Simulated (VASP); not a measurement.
# Cs2RbAlBr6: single point with PBEsol

Crystal: Cs2RbAlBr6.

```
Cs Rb Al Br
1.0
     0.00000    5.67038    5.67038
     5.67038    0.00000    5.67038
     5.67038    5.67038    0.00000
Cs Rb Al Br
2 1 1 6
Cartesian
  8.5056 8.5056 8.5056
  2.8352 2.8352 2.8352
  5.6704 5.6704 5.6704
  0.0000 0.0000 0.0000
  2.4954 5.6704 5.6704
  5.6704 5.6704 2.4954
  8.8453 5.6704 5.6704
  5.6704 2.4954 5.6704
  5.6704 8.8453 5.6704
  5.6704 5.6704 8.8453
```

```json
{
 "Program": "VASP 6.6.1",
 "Task": "single point",
 "Functional": "PBEsol",
 "Potentials or basis": "VASP PAW PBE potentials, release 64 (Cs_sv, Rb_sv, Al, Br)",
 "Cutoff": "520 eV",
 "k mesh": "4 × 4 × 4",
 "Occupations": "gaussian, width 0.02 eV",
 "Spin": "no spin polarisation",
 "Dipole correction": "no",
 "Further INCAR settings": "ALGO = Normal; EDIFF = 1e-07; NBANDS = 47"
}
```

```yaml
Pressure: 0.0 GPa
Largest_force: 0.004 eV/Å
Band_gap_on_the_k_mesh: 3.37 eV
```

Forces in eV/Å, atoms in the order of the input:
```
Cs   0.000  0.000  0.000
Cs   0.000  0.000  0.000
Rb   0.000  0.000  0.000
Al   0.000  0.000  0.000
Br  -0.004  0.000  0.000
Br   0.000  0.000 -0.004
Br   0.004  0.000  0.000
Br   0.000 -0.004  0.000
Br   0.000  0.004  0.000
Br   0.000  0.000  0.004
```

Levels at points of the mesh, in eV from the valence-band top:
| k point | band 32 | band 33 | band 34 | band 35 | band 36 | band 37 | band 38 | band 39 | band 40 | band 41 |
| --- | --- | --- | --- | --- | --- | --- | --- | --- | --- | --- |
| (0.00, 0.00, 0.00) | -0.46 | -0.46 | 0.00 | 0.00 | 0.00 | 3.37 | 4.59 | 5.37 | 5.37 | 5.71 |
| (0.50, 0.00, 0.00) | -0.56 | -0.56 | -0.21 | -0.21 | -0.16 | 4.50 | 5.25 | 5.53 | 6.06 | 6.06 |
| (0.50, 0.50, 0.00) | -0.60 | -0.60 | -0.47 | -0.47 | -0.02 | 4.06 | 5.95 | 5.95 | 6.42 | 6.51 |

Wall time 110 s on 1 thread of Intel(R) Xeon(R) 6975P-C (Granite Rapids) (shared host), peak memory 0.58 GiB.

Caveat: the PAW data sets were made with another functional, which shifts forces and pressure a little; spin-orbit coupling is left out, which moves the levels of the heavy elements.
